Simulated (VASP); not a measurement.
# Ga4CN4 (a cell with a defect) in VASP: a series of runs

One crystal, Ga4CN4 (a cell with a defect), is run at these levels: PBE; tasks: single point.

Program: VASP 6.6.1. These are calculated values, not measurements. Logs are shortened: lines on timing, memory, paths and dates and some standing lists are left out, and cuts for length are marked.

**1. Starting point**

The cell holds a defect, 9 atoms: a = 6.374 Å, b = 6.374 Å, c = 3.187 Å, α = 60.00°, β = 60.00°, γ = 60.00°.

**2. Single point, PBE**

Input file INCAR:

```
SYSTEM = Ga4CN4
  PREC = Accurate
  ENCUT = 520
  EDIFF = 1E-6
  ISMEAR = -1
  SIGMA = 0.1
  LREAL = .False.
  LASPH = .True.
  NELM = 100
  ALGO = Normal
  ISIF = 2
  LWAVE = .False.
  LCHARG = .False.
  GGA = PE
  NBANDS = 48
```

Input file KPOINTS:

```
Automatic mesh
0
Gamma
  4 4 4
  0 0 0
```

Input file POSCAR:

```
Ga4CN4
1.0
    0.0000000000      4.5070000000      4.5070000000
    4.5070000000      0.0000000000      4.5070000000
    2.2535000000      2.2535000000      0.0000000000
Ga N C
4 4 1
Direct
    0.0000000000      0.0000000000      0.0000000000
    0.0000000000      0.5000000000      0.0000000000
    0.5000000000      0.0000000000      0.0000000000
    0.5000000000      0.5000000000      0.0000000000
    0.3750000000      0.3750000000      0.7500000000
    0.3750000000      0.8750000000      0.7500000000
    0.8750000000      0.3750000000      0.7500000000
    0.8750000000      0.8750000000      0.7500000000
    0.1253780785      0.1253780785      0.2492438429
```

Potentials or basis: VASP PAW PBE potentials, release 64 (Ga_d, N, C).

Launch:

```
cat potpaw_PBE.64/Ga_d/POTCAR potpaw_PBE.64/N/POTCAR potpaw_PBE.64/C/POTCAR > POTCAR
mpirun -np 1 vasp_std > vasp.out
```

OUTCAR:

```text
SYSTEM = Ga4CN4
   PREC = Accurate
   ENCUT = 520
   EDIFF = 1E-6
   ISMEAR = -1
   LREAL = .False.
   LASPH = .True.
   NELM = 100
   ISIF = 2
   GGA = PE

 ion  position               nearest neighbor table
   1  0.000  0.000  0.000-   8 1.95   6 1.95   7 1.95   8 1.95   9 1.95   9 1.95
   2  0.000  0.500  0.000-   9 1.95   5 1.95   7 1.95   8 1.95   7 1.95
   3  0.500  0.000  0.000-   9 1.95   5 1.95   6 1.95   8 1.95   6 1.95
   4  0.500  0.500  0.000-   5 1.95   5 1.95   6 1.95   7 1.95
   5  0.375  0.375  0.750-   2 1.95   3 1.95   4 1.95   4 1.95
   6  0.375  0.875  0.750-   1 1.95   3 1.95   4 1.95   3 1.95
   7  0.875  0.375  0.750-   1 1.95   2 1.95   4 1.95   2 1.95
   8  0.875  0.875  0.750-   1 1.95   2 1.95   3 1.95   1 1.95
   9  0.125  0.125  0.249-   2 1.95   3 1.95   1 1.95   1 1.95

  LATTYP: Found a base centered orthorhombic cell.
 ALAT       =     6.3738605256
 B/A-ratio  =     1.4142135624
 C/A-ratio  =     0.5000000000

  Lattice vectors:

 A1 = (  -2.2535000000,   2.2535000000,  -4.5070000000)
 A2 = (  -2.2535000000,   2.2535000000,   4.5070000000)
 A3 = (   2.2535000000,   2.2535000000,   0.0000000000)

Analysis of symmetry for initial positions (statically):
=====================================================================
 Subroutine PRICEL returns:
 Original cell was already a primitive cell.

 Routine SETGRP: Setting up the symmetry group for a
 base centered orthorhombic supercell.

 Subroutine GETGRP returns: Found  4 space group operations
 (whereof  4 operations were pure point group operations)
 out of a pool of  8 trial point group operations.

The static configuration has the point symmetry C_2v.

Analysis of symmetry for dynamics (positions and initial velocities):
=====================================================================
 Subroutine PRICEL returns:
 Original cell was already a primitive cell.

 Routine SETGRP: Setting up the symmetry group for a
 base centered orthorhombic supercell.

 Subroutine GETGRP returns: Found  4 space group operations
 (whereof  4 operations were pure point group operations)
 out of a pool of  8 trial point group operations.

The dynamic configuration has the point symmetry C_2v.

 Subroutine INISYM returns: Found  4 space group operations
 (whereof  4 operations are pure point group operations),
 and found     1 'primitive' translations

[... 110 lines left out ...]
   ISIF   =      2    stress and relaxation
   ISYM   =      2    0-nonsym 1-usesym 2-fastsym
   POTIM  = 0.5000    time-step for ionic-motion
   TEBEG  =    0.0;   TEEND  =   0.0 temperature during run
   PSTRESS=    0.0 pullay stress
   NELECT =      76.0000    total number of electrons
   NUPDOWN=      -1.0000    fix difference up-down
   EMIN   =  10.00;   EMAX   =-10.00  energy-range for DOS
   EFERMI =   0.00;   METHOD = LEGACY
   ISMEAR =    -1;   SIGMA  =   0.10  broadening in eV -4-tet -1-fermi 0-gaus
   EFERMI_NEDOS =   21; number of points for ismear=-14 and -15
   IALGO  =     38    algorithm
   IMIX   =      4    mixing-type and parameters
     AMIX     =   0.40;   BMIX     =  1.00
     AMIX_MAG =   1.60;   BMIX_MAG =  1.00
  volume/ion in A,a.u.               =      10.17        68.65
  Fermi-wavevector in a.u.,A,eV,Ry     =   1.538598  2.907528 32.208848  2.367284
  Thomas-Fermi vector in A             =   2.644944
   LORBIT       =      0    0 simple, 1 ext, 2 COOP (PROOUT), +10 PAW based schemes
   GGA     = PE    functional components
   LHFCALC =     F    Hartree Fock is set to
   AEXX    =    0.0000 exact exchange contribution
   IVDW    =     0    specifies the selected vdW correction
   LEPSILON=     F    determine dielectric tensor
   LRPA    =     F    only Hartree local field effects (RPA)
 non-spin polarized calculation
  energy-cutoff  :      520.00
  volume of cell :       91.55
 maximum number of plane-waves:      2492
   NGX = 23   NGY = 23   NGZ = 11

 number of electron      76.0000016 magnetization

 Free energy of the ion-electron system (eV)
  ---------------------------------------------------
  ext. energy  EPLUGINS =         0.00000000
  ---------------------------------------------------
  free energy    TOTEN  =       -47.26938841 eV

  energy without entropy =      -47.18348912  energy(sigma->0) =      -47.22643877

 E-fermi :   8.1309     XC(G=0): -12.1552

 val. band max:        8.1288352251   @ k =   0.0000   0.0000   0.0000
 cond. band min:       8.1472802604   @ k =  -0.2500   0.2500   0.5000
 fundamental gap:      0.0184450353
 Fermi energy:         8.1309383630

 k-point     1 :       0.0000    0.0000    0.0000
  band No.  band energies     occupation
      1     -10.8427      2.00000
      2      -9.3039      2.00000
      3      -9.2361      2.00000
      4      -8.9796      2.00000
      5      -7.6039      2.00000
      6      -7.6002      2.00000
[... 1060 lines left out ...]
     47      14.7121      0.00000
     48      15.5488      0.00000

------------------------ aborting loop because EDIFF is reached ----------------------------------------

  FORCE on cell =-STRESS in cart. coord.  units (eV):
  Direction    XX          YY          ZZ          XY          YZ          ZX
  --------------------------------------------------------------------------------------
  -------------------------------------------------------------------------------------
  Total       18.3560451     18.3560451     20.1597301      0.6496344      0.0000000      0.0000000
  in kB      321.2380824    321.2380824    352.8032858     11.3688602      0.0000000      0.0000000
  external PRESSURE =     331.7598168 kB  Pullay stress =       0.0000000 kB

 VOLUME and BASIS-vectors are now :
 -----------------------------------------------------------------------------
  energy-cutoff  :      520.00
  volume of cell :       91.55
      direct lattice vectors                 reciprocal lattice vectors
     0.000000000  4.507000000  4.507000000    -0.110938540  0.110938540  0.110938540
     4.507000000  0.000000000  4.507000000     0.110938540 -0.110938540  0.110938540
     2.253500000  2.253500000  0.000000000     0.221877080  0.221877080 -0.221877080

 POSITION                                       TOTAL-FORCE (eV/Angst)
 -----------------------------------------------------------------------------------
      0.00000      0.00000      0.00000         0.000000      0.000000     -1.562338
      2.25350      0.00000      2.25350         1.081350     -1.081350      0.715799
      0.00000      2.25350      2.25350        -1.081350      1.081350      0.715799
      2.25350      2.25350      4.50700         0.000000      0.000000      0.335802
      3.38025      3.38025      3.38025         0.000000      0.000000      2.022960
      5.63375      3.38025      5.63375        -1.556953      1.556953     -0.032524
      3.38025      5.63375      5.63375         1.556953     -1.556953     -0.032524
      5.63375      5.63375      7.88725         0.000000      0.000000     -2.165638
      1.12675      1.12675      1.13016         0.000000      0.000000      0.002663
 -----------------------------------------------------------------------------------
    total drift:                               -0.000004     -0.000004      0.000025

  FREE ENERGIE OF THE ION-ELECTRON SYSTEM (eV)
  ---------------------------------------------------
  free  energy   TOTEN  =       -47.2693884133 eV

  energy  without entropy=      -47.1834891185  energy(sigma->0) =      -47.22643877
```

Run time: 53 s. Hardware: 1 thread of Intel Xeon 6975P-C (Granite Rapids), shared host; peak memory 0.25 GiB.

Results:

```yaml
Free_energy: -47.2694 eV
Pressure: 33.2 GPa
Largest_force: 2.202 eV/Å
Band_gap_on_the_k_mesh: none (metal or under the smearing width)
```

Forces in eV/Å, atoms in the order of the input:
```
Ga   0.000  0.000 -1.562
Ga   1.081 -1.081  0.716
Ga  -1.081  1.081  0.716
Ga   0.000  0.000  0.336
N    0.000  0.000  2.023
N   -1.557  1.557 -0.033
N    1.557 -1.557 -0.033
N    0.000  0.000 -2.166
C    0.000  0.000  0.003
```

Caveat: the k mesh is coarse (spacing up to 0.60 Å⁻¹), so the values aren't converged; the pressure on the cell as given is tens of GPa.

**3. Single point, PBE**

Input file INCAR:

```
SYSTEM = Ga4CN4
PREC = Accurate
ENCUT = 520
EDIFF = 1E-7
ISMEAR = -1
SIGMA = 0.1
LREAL = .False.
LASPH = .True.
NELM = 100
ALGO = Fast
ISIF = 2
LWAVE = .False.
LCHARG = .False.
GGA = PE
NBANDS = 48
```

Input file KPOINTS:

```
regular mesh
0
Gamma
  4 4 4
  0 0 0
```

Changes to POSCAR since step 2:

```diff
@@ -16,2 +16,2 @@
     0.8750000000      0.8750000000      0.7500000000
-    0.1253780785      0.1253780785      0.2492438429
+    0.1571271356      0.0613936099      0.2638801864
```

Potentials or basis: VASP PAW PBE potentials, release 64 (Ga_d, N, C).

Launch:

```
cat potpaw_PBE.64/Ga_d/POTCAR potpaw_PBE.64/N/POTCAR potpaw_PBE.64/C/POTCAR > POTCAR
mpirun -np 1 vasp_std > vasp.out
```

Wall time 2.1 min (1 thread of Intel Xeon 6975P-C (Granite Rapids), shared host); peak memory 0.3 GiB.

The run converged. Its results:

| Item | Value |
| --- | --- |
| Free energy | -46.8709 eV |
| Pressure | 34.9 GPa |
| Largest force | 4.269 eV/Å |
| Band gap on the k mesh | none (metal or under the smearing width) |

Forces on the atoms (eV/Å):
```
Ga   0.605 -2.140 -2.185
Ga  -0.179  0.200 -0.765
Ga  -1.606  1.962  3.434
Ga  -0.422  0.470  0.056
N    0.249 -0.237  1.863
N   -1.181  1.924 -0.418
N    1.029 -1.355  0.161
N    0.370 -0.104 -2.880
C    1.135 -0.719  0.734
```

Stress tensor (GPa, compression positive):
```
28.53  3.92 -4.38
 3.92 34.93  6.68
-4.38  6.68 41.30
```

Levels at points of the mesh, in eV from the Fermi level:
```tsv
k point	band 34	band 35	band 36	band 37	band 38	band 39	band 40	band 41	band 42	band 43
(0.00, 0.00, 0.00)	-3.30	-2.46	-2.41	-2.27	-1.20	-0.51	0.11	0.21	3.57	3.79
(0.50, 0.00, 0.00)	-3.03	-2.97	-2.77	-2.65	-1.47	0.55	0.68	2.17	2.67	4.27
(0.00, 0.50, 0.00)	-3.27	-2.82	-2.58	-2.54	-1.35	0.11	0.49	2.24	2.53	4.29
(0.50, 0.50, 0.00)	-3.74	-3.27	-3.14	-2.76	-0.82	0.65	0.84	2.31	3.54	4.39
(0.00, 0.00, 0.50)	-3.42	-3.38	-3.24	-3.19	-0.40	-0.35	1.03	1.13	3.60	4.08
(0.50, 0.00, 0.50)	-4.51	-4.32	-4.07	-2.99	-0.70	1.21	1.33	3.08	3.42	4.70
(0.00, 0.50, 0.50)	-4.82	-3.93	-3.89	-3.01	-0.74	1.11	1.49	3.16	3.45	4.69
(0.50, 0.50, 0.50)	-5.40	-3.52	-3.35	-1.86	0.22	0.31	1.47	3.93	4.04	4.84
```

Caveat: the k mesh is coarse (spacing up to 0.60 Å⁻¹), so the values aren't converged; the pressure on the cell as given is tens of GPa.

**4. Single point, PBE**

Input file INCAR:

```
ALGO = Fast ; EDIFF = 1E-6
ENCUT = 520 ; GGA = PE
ISIF = 2 ; ISMEAR = -1
LASPH = True ; LCHARG = False
LREAL = False ; LWAVE = False
NBANDS = 48 ; NELM = 100
PREC = Accurate ; SIGMA = 0.1
```

Input file KPOINTS:

```
k-points
0
Gamma
  4 4 4
```

Changes to POSCAR since step 3:

```diff
@@ -16,2 +16,2 @@
     0.8750000000      0.8750000000      0.7500000000
-    0.1571271356      0.0613936099      0.2638801864
+    0.1856889283     -0.0022032394      0.2796827158
```

Potentials or basis: VASP PAW PBE potentials, release 64 (Ga_d, N, C).

Launch:

```
cat potpaw_PBE.64/Ga_d/POTCAR potpaw_PBE.64/N/POTCAR potpaw_PBE.64/C/POTCAR > POTCAR
mpirun -np 1 vasp_std > vasp.out
```

OUTCAR:

```text
EDIFF = 1E-6
   ENCUT = 520
   GGA = PE
   ISIF = 2
   ISMEAR = -1
   LASPH = True
   LREAL = False
   NELM = 100
   PREC = Accurate

 ion  position               nearest neighbor table
   1  0.000  0.000  0.000-   9 1.79   6 1.95   7 1.95   8 1.95   8 1.95   9 1.99
   2  0.000  0.500  0.000-   7 1.95   5 1.95   7 1.95   8 1.95
   3  0.500  0.000  0.000-   9 1.74   5 1.95   6 1.95   8 1.95   6 1.95
   4  0.500  0.500  0.000-   5 1.95   5 1.95   6 1.95   7 1.95
   5  0.375  0.375  0.750-   2 1.95   3 1.95   4 1.95   4 1.95
   6  0.375  0.875  0.750-   9 1.81   1 1.95   3 1.95   4 1.95   3 1.95
   7  0.875  0.375  0.750-   1 1.95   2 1.95   4 1.95   2 1.95
   8  0.875  0.875  0.750-   1 1.95   2 1.95   3 1.95   1 1.95
   9  0.186  0.998  0.280-   3 1.74   1 1.79   6 1.81   1 1.99

  LATTYP: Found a base centered orthorhombic cell.
 ALAT       =     6.3738605256
 B/A-ratio  =     1.4142135624
 C/A-ratio  =     0.5000000000

  Lattice vectors:

 A1 = (  -2.2535000000,   2.2535000000,  -4.5070000000)
 A2 = (  -2.2535000000,   2.2535000000,   4.5070000000)
[... 192 lines left out ...]

 val. band max:        8.0225977553   @ k =   0.0000   0.5000   0.0000
 cond. band min:       8.0869977029   @ k =   0.0000   0.5000   0.2500
 fundamental gap:      0.0643999476
 Fermi energy:         8.0601422804

 k-point     1 :       0.0000    0.0000    0.0000
  band No.  band energies     occupation
      1     -11.8110      2.00000
      2      -9.6983      2.00000
      3      -9.1313      2.00000
      4      -8.7247      2.00000
      5      -8.0390      2.00000
      6      -8.0036      2.00000
[... 1213 lines left out ...]
     47      14.6717      0.00000
     48      15.4825      0.00000

 [... further k-points ...]
[... 5 lines left out ...]
  --------------------------------------------------------------------------------------
  -------------------------------------------------------------------------------------
  Total       13.9114756     21.4151992     26.0954729      2.7644742      6.9375549     -3.9157846
  in kB      243.4563505    374.7744940    456.6811440     48.3793961    121.4099670    -68.5277864
  external PRESSURE =     358.3039962 kB  Pullay stress =       0.0000000 kB

 VOLUME and BASIS-vectors are now :
 -----------------------------------------------------------------------------
  energy-cutoff  :      520.00
  volume of cell :       91.55
      direct lattice vectors                 reciprocal lattice vectors
     0.000000000  4.507000000  4.507000000    -0.110938540  0.110938540  0.110938540
     4.507000000  0.000000000  4.507000000     0.110938540 -0.110938540  0.110938540
     2.253500000  2.253500000  0.000000000     0.221877080  0.221877080 -0.221877080

 POSITION                                       TOTAL-FORCE (eV/Angst)
 -----------------------------------------------------------------------------------
      0.00000      0.00000      0.00000         1.048158     -4.247358     -2.169171
      2.25350      0.00000      2.25350        -0.455291      0.449674     -1.019976
      0.00000      2.25350      2.25350        -1.255871      2.198628      6.021713
      2.25350      2.25350      4.50700        -0.707608      0.690715     -0.175129
      3.38025      3.38025      3.38025         0.311551     -0.269333      1.462452
      5.63375      3.38025      5.63375        -0.402469      2.417237     -0.917470
      3.38025      5.63375      5.63375         0.632761     -1.006761      0.128691
      5.63375      5.63375      7.88725         0.849610     -0.249830     -3.376542
      5.12734      1.46716      5.33397        -0.020841      0.017029      0.045432
 -----------------------------------------------------------------------------------
    total drift:                                0.000106     -0.000317      0.000053

  FREE ENERGIE OF THE ION-ELECTRON SYSTEM (eV)
  ---------------------------------------------------
  free  energy   TOTEN  =       -46.5872269870 eV

  energy  without entropy=      -46.5261145951  energy(sigma->0) =      -46.55667079
```

It took 1.9 min on 1 thread of Intel Xeon 6975P-C (Granite Rapids), shared host; peak memory 0.3 GiB.

What came out:

```yaml
Free_energy: -46.5872 eV
Pressure: 35.8 GPa
Largest_force: 6.532 eV/Å
Band_gap_on_the_k_mesh: none (metal or under the smearing width)
```

Forces on the atoms (eV/Å):
```
Ga   1.048 -4.247 -2.169
Ga  -0.455  0.450 -1.020
Ga  -1.256  2.199  6.022
Ga  -0.708  0.691 -0.175
N    0.312 -0.269  1.462
N   -0.402  2.417 -0.917
N    0.633 -1.007  0.129
N    0.850 -0.250 -3.377
C   -0.021  0.017  0.045
```

Caveat: the k mesh is coarse (spacing up to 0.60 Å⁻¹), so the values aren't converged; the pressure on the cell as given is tens of GPa.
